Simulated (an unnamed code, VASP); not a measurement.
**SnS2: VASP beside the unnamed code**

Wanted: the spread between two codes on one cell, functional and k mesh.

Method: plane waves, with VASP 6.6.1 beside it; zone-centre phonons at PBE, in the unnamed code.

### 1. Starting point

Symmetry: P-3m1, No. 164, trigonal system. Conventional cell: a = 3.700 Å, b = 3.700 Å, c = 6.840 Å, α = 90.00°, β = 90.00°, γ = 120.00°. Nearest to Sn lie 6 S at 2.60 Å. Nearest to S lie 3 Sn at 2.60 Å. Farther neighbours and most contacts between anions are not listed.

### 2. The unnamed code: zone-centre phonons, PBE

The unnamed code runs on its default PAW (the set named soft_2) files.

Second derivatives magnify differences that forces hide, and they need a tight electronic threshold.

The input, input.yaml:

```yaml
crystal:
  lattice:
    - [3.7000707265, 0.0, 0.0]
    - [-1.8500353632, 3.204355245, 0.0]
    - [0.0, 0.0, 6.8395478689]
  atoms:
    - { symbol: Sn, position: [0.0, 0.0, 0.0] }
    - { symbol: S, position: [0.6666666667, 0.3333333333, 0.7838434032] }
    - { symbol: S, position: [0.3333333333, 0.6666666667, 0.2161565968] }
hamiltonian:
  xc: pbe
  pseudopotentials: { kind: paw }
kpoints:
  mp_grid: { grid: [10, 10, 6] }
scf:
  occupations: { method: fixed }
phonons:
  method: dfpt
  qpoints: [[0, 0, 0]]
  dielectric: true
  rigid_motions: translations
```

Run with:

```console
$ dft run input.yaml --threads 4 --pin off --max-ram 9216MiB --backend cpu --events-out ev --progress --plain --runs-dir out
```

Numbers of over 12 decimals in the logs are rounded to 6 here.

The log of the run:

```text
Engine: dft, aarch64-unknown-linux-gnu
Pseudopotentials: kind: paw
Pseudopotential: Sn, paw, valence charge 14, recommended cutoff 420 eV (normal), Sn.paw
Pseudopotential: S, paw, valence charge 6, recommended cutoff 420 eV (normal), S.paw
Functional definition: PBE
  parameter kappa = 0.804
  parameter beta = 0.066725
  exchange = pbe_x(kappa = kappa, mu = beta*pi^2/3)
  correlation = pbe_c(beta = beta)
Crystal: 3 atoms, lattice volume = 81.092 Å³
Basis set: ecut = 420 eV, 1559 PW (Γ), exchange–correlation on 50×50×96 points (8 copies of the dense FFT grid, shifted against one another)
Bands: 17, of which v1, the nominal top of the filled ones, is band 13 counted from 1 (12 counted from 0)
Symmetry: 12 space group operations
k-points: 172 of 600 (irreducible under 2 space group operations, time reversal used)
Non-local potential: Sn, projectors of the file, l = 0: 2, l = 1: 2, l = 2: 2, l = 3: 2
Non-local potential: S, projectors of the file, l = 0: 2, l = 1: 2, l = 2: 2
PAW form: soft (Blöchl's): semilocal exchange-correlation on the pseudo side does not see the compensation charge
PAW one-centre angular grid: Sn, 590 points (default); XC on 64 Gauss nodes
PAW one-centre angular grid: S, 110 points (default); XC on 64 Gauss nodes
Initial density: superposition of atomic densities (neutral atoms: chi_scale 0, normalization atom), corrected by the library's trained network
Initial wavefunctions: pseudopotential atomic-orbital guess
Functional: x = pbe(κ = 0.804, μ = 0.219515), c = pbe(β = 0.066725)
SCF iter   1: F=—  HF=-7829.485319 eV  |F-HF|=—  |Δ(HF+E_count)|=         —  Δρ=1.32e-3  dr2=1.67e-3  ethr=1.77e-3  ⟨swp⟩=5.0  Hψ=13757  notcnv=0  defer=315
preconditioner: auto → Resta (q_TF=auto, 2.257 Å⁻¹)  ε∞=2.8  [insulator: Δε(μ)=1.543 eV  Ē_g=15.891 eV  n_scr=22 (ndim 8)  ℏωp=21.0 eV  f_vac=0.163  ε∞_Penn≈2.8]
SCF iter   2: F=—  HF=-7829.484697 eV  |F-HF|=—  |Δ(HF+E_count)|=   6.23e-4  Δρ=7.08e-4  dr2=3.31e-4  ethr=6.44e-6  ⟨swp⟩=2.2  Hψ=6876  notcnv=0  defer=344
SCF iter   3: F=—  HF=-7829.484847 eV  |F-HF|=—  |Δ(HF+E_count)|=   1.50e-4  Δρ=2.61e-4  dr2=4.99e-5  ethr=1.27e-6  ⟨swp⟩=2.0  Hψ=5504  notcnv=0  defer=344
SCF iter   4: F=—  HF=-7829.484887 eV  |F-HF|=—  |Δ(HF+E_count)|=   4.03e-5  Δρ=8.38e-5  dr2=7.20e-6  ethr=1.92e-7  ⟨swp⟩=2.0  Hψ=3888  notcnv=0  defer=318
SCF iter   5: F=—  HF=-7829.484895 eV  |F-HF|=—  |Δ(HF+E_count)|=   8.23e-6  Δρ=1.37e-5  dr2=2.30e-7  ethr=2.77e-8  ⟨swp⟩=2.8  Hψ=5134  notcnv=0  defer=27
SCF iter   6: F=—  HF=-7829.484896 eV  |F-HF|=—  |Δ(HF+E_count)|=   1.21e-6  Δρ=4.02e-6  dr2=1.19e-8  ethr=8.86e-10  ⟨swp⟩=2.1  Hψ=4228  notcnv=0
SCF iter   7: F=—  HF=-7829.484896 eV  |F-HF|=—  |Δ(HF+E_count)|=   4.48e-9  Δρ=9.62e-7  dr2=1.22e-9  ethr=4.58e-11  ⟨swp⟩=2.0  Hψ=5160  notcnv=0
SCF iter   8: F=-7829.484896 eV  HF=-7829.484896 eV  |F-HF|=1.16e-10  |Δ(HF+E_count)|=   1.29e-9  Δρ=2.00e-7  dr2=3.72e-11  ethr=1.00e-12  ⟨swp⟩=7.5  Hψ=20707  notcnv=0
SCF 1 converged in 8 iterations: F = -7829.484896 eV  dr2 = 3.72e-11
  greatest PAW one-centre occupation: 0.993 electrons in one spin orbital (limit 2), on the Sn atom at site 0 (counted from 0), in its partial waves of l = 2
NSCF: frozen V_eff on 2 k-points
DFPT response loops at Γ: preconditioner auto → none (the input reference at scf.mixing.eps_inf says where Resta's filter doesn't serve); β = 0.50; Broyden in place of MSR1
── the response to a field inside a basis, on 10×10×6 k-points: an SCF that follows is theirs, and a resumed run solves both again ──
Bands: 14, of which v1, the nominal top of the filled ones, is band 13 counted from 1 (12 counted from 0)
k-points: 165 of 600 (irreducible under 4 space group operations)
Initial density: handed on by an earlier stage of this run
Initial wavefunctions: pseudopotential atomic-orbital guess (no wavefunctions were taken with the density)
Eigensolver: Dense (165 Hₖ)
SCF iter   1: F=—  HF=-7829.481614 eV  |F-HF|=—  |Δ(HF+E_count)|=         —  Δρ=7.08e-5  dr2=7.57e-7  ethr=1.00e-1
preconditioner: auto → Resta (q_TF=auto, 2.257 Å⁻¹)  ε∞=3.5  [insulator: Δε(μ)=1.571 eV  Ē_g=13.261 eV  n_scr=22 (ndim 8)  ℏωp=21.0 eV  f_vac=0.161  ε∞_Penn≈3.5]
SCF iter   2: F=—  HF=-7829.481615 eV  |F-HF|=—  |Δ(HF+E_count)|=   1.60e-6  Δρ=3.83e-5  dr2=2.28e-7  ethr=2.91e-9
SCF iter   3: F=-7829.481616 eV  HF=-7829.481616 eV  |F-HF|=8.85e-10  |Δ(HF+E_count)|=   6.62e-7  Δρ=1.90e-6  dr2=3.57e-9  ethr=8.78e-10
SCF 1 converged in 3 iterations: F = -7829.481616 eV  dr2 = 3.57e-9
DFPT response loops at Γ: mixed as the last ones told, above
SCF converged after 8 iterations
Free energy (F): -7829.484896 eV
Harris-Foulkes:  -7829.484896 eV  (|F-HF|=1.16e-10)
Internal energy: -7829.484896 eV  (E = F + TS)
E sigma→0 (E₀):  -7829.484896 eV
Fermi energy:    4.181637 eV
--- Per-component energies (eV) ---
  E_band       = -172.584764
  E_kinetic    = 399.150991
  E_local      = -2116.867291  (includes V_loc(G=0)·N_el)
  E_nonlocal   = 26.851588
  E_hartree    = 1080.477065
  E_xc         = -574.073727
  E_vxc        = -267.861914  (∫ρ·V_xc dr)
  E_paw        = -5343.129312  (= ΣΔE_a)
  E_vpaw       = -374.812187  (= ΣTr[D̂ρ^β])
  E_aug_tail   = 0.000003  (compensation charges beyond the density's cutoff)
  E_ewald      = -1301.894212
  E_smearing   = -0.000000  (= −TS)
  E_closure    = -0.000000  (closes the sum)
  Σ components = -7829.484896   (vs F -7829.484896, Δ=0.00e0)
--- Band table (eV; the first three rows and the last of 172) ---
  k-point 0: bands = [... 9 lower, 3.7182, 3.8170, 4.0716, 4.0716, 6.2342, 7.9814, 9.6100, 9.6100]
  k-point 1: bands = [... 9 lower, 3.7150, 3.7150, 4.0764, 4.0764, 6.4081, 7.9823, 9.5981, 9.5981]
  k-point 2: bands = [... 9 lower, 3.7091, 3.7091, 4.0856, 4.0856, 6.7053, 7.9826, 9.5747, 9.5747]
  k-point 171: bands = [... 9 lower, 1.2197, 2.0012, 3.2623, 3.9063, 6.7449, 9.9820, 10.7024, 11.0193]
--- Phonons (Γ-DFPT): 4 representative perturbations + reference, on 172 of 600 k-points (Σ response iterations 12) ---
  k mesh reduced under 2 symmetry operations, with k and −k counted as one. Each operation leaves every solved perturbation unchanged. A smaller set is not considered because the run solves the response to a homogeneous field
  ASR residual: 3.036e-4 → 0.000e0 eV/Å²; symmetrization residual: 9.499e-6 eV/Å²
  ASR residual per site (eV/Å²): 3.04e-4 6.01e-5 6.01e-5
  Γ frequencies (cm⁻¹): 0.00 0.00 0.00 188.40 188.40 194.03 194.03 295.51 334.42
  ε∞ (high-frequency dielectric tensor):
        7.288207     0.000000     0.000000
        0.000000     7.288207    -0.000000
        0.000000    -0.000000     3.460596
  ε⁰ (static dielectric tensor: ions relaxed, cell fixed):
       16.583748     0.000000     0.000000
        0.000000    16.583748    -0.000000
        0.000000    -0.000000     3.641960
  ε⁰ − ε∞ (ionic part):
        9.295541     0.000000     0.000000
        0.000000     9.295541    -0.000000
        0.000000    -0.000000     0.181364
  softest optical mode at Γ: 188.40 cm⁻¹; the repairs (sum rule, projections) moved no ω² at Γ by more than (1.19 cm⁻¹)²
  Born effective charges Z* (e; rows j = field, columns β = displacement):
    site 0:
         4.89993    0.00000    0.00000
         0.00000    4.89993   -0.00000
         0.00000   -0.00000    1.17966
    site 1:
        -2.44997   -0.00000   -0.00000
         0.00000   -2.44997    0.00000
        -0.00000    0.00000   -0.58983
    site 2:
        -2.44997   -0.00000   -0.00000
        -0.00000   -2.44997    0.00000
        -0.00000    0.00000   -0.58983
  Z* charge neutrality: 2.725e-3 e pre-enforcement
  solved inside a basis spanned on kpoints, on 10×10×6 k-points, its susceptibility summed on 18×18×8: ε∞ is read to err by 2.2e-2, Z* by 2.4e-2 e (field_mesh: kpoints solves on kpoints); Z* is corrected for what the basis lacks
  optical modes at Γ without the LO–TO term, one row a degenerate level:
      ω (cm⁻¹)  modes    IR ((D/Å)²/amu)
        188.40      2             0.0000
        194.03      2            26.6097
        295.51      1             0.0000
        334.42      1             0.7712
  optical modes at Γ + LO–TO along q̂ = [1.0000, 0.0000, 0.0000]:
      ω (cm⁻¹)  modes    IR ((D/Å)²/amu)
        188.40      2             0.0000
        194.03      1            13.3048
[...]
optical modes at Γ + LO–TO along q̂ = [0.0000, 1.0000, 0.0000]:
      ω (cm⁻¹)  modes    IR ((D/Å)²/amu)
[...]
194.03      1            13.3048
        292.68      1            13.3048
        295.51      1             0.0000
        334.42      1             0.7712
  optical modes at Γ + LO–TO along q̂ = [0.0000, 0.0000, 1.0000]:
      ω (cm⁻¹)  modes    IR ((D/Å)²/amu)
        188.40      2             0.0000
        194.03      2            26.6097
        295.51      1             0.0000
        343.07      1             0.7712
--- Phonons (arbitrary-q DFPT): 1 explicit q-point ---
  q = [0, 0, 0] (of the zone-centre solve; hermiticity 1.10e-6, symmetrization 1.65e-7): -0.00 -0.00 -0.00 188.40 188.40 194.03 194.03 295.51 334.42
  sum rule: each row above includes the acoustic sum rule's correction from the zone centre's row sums; it moved no ω² by more than (0.83 cm⁻¹)²
```

Elapsed: 29 min, on 4 threads of Arm Neoverse N1, shared host; peak memory 1.2 GiB; 9.5 min of CPU time.

(Continued in part 2 of 3.)

[Lines on the potential files, build, host, timing and source positions are cut from VASP's logs without a mark.]

[Logs are printed without paths, hosts, clocks, repeated set-up lines and the standing remarks that a program may print on its own settings, such as how far it seeks lower states.]

[Hosts, paths, dates, database ids (printed as entryN), source tags and the programs' standing remarks are cut or masked in the printed files.]
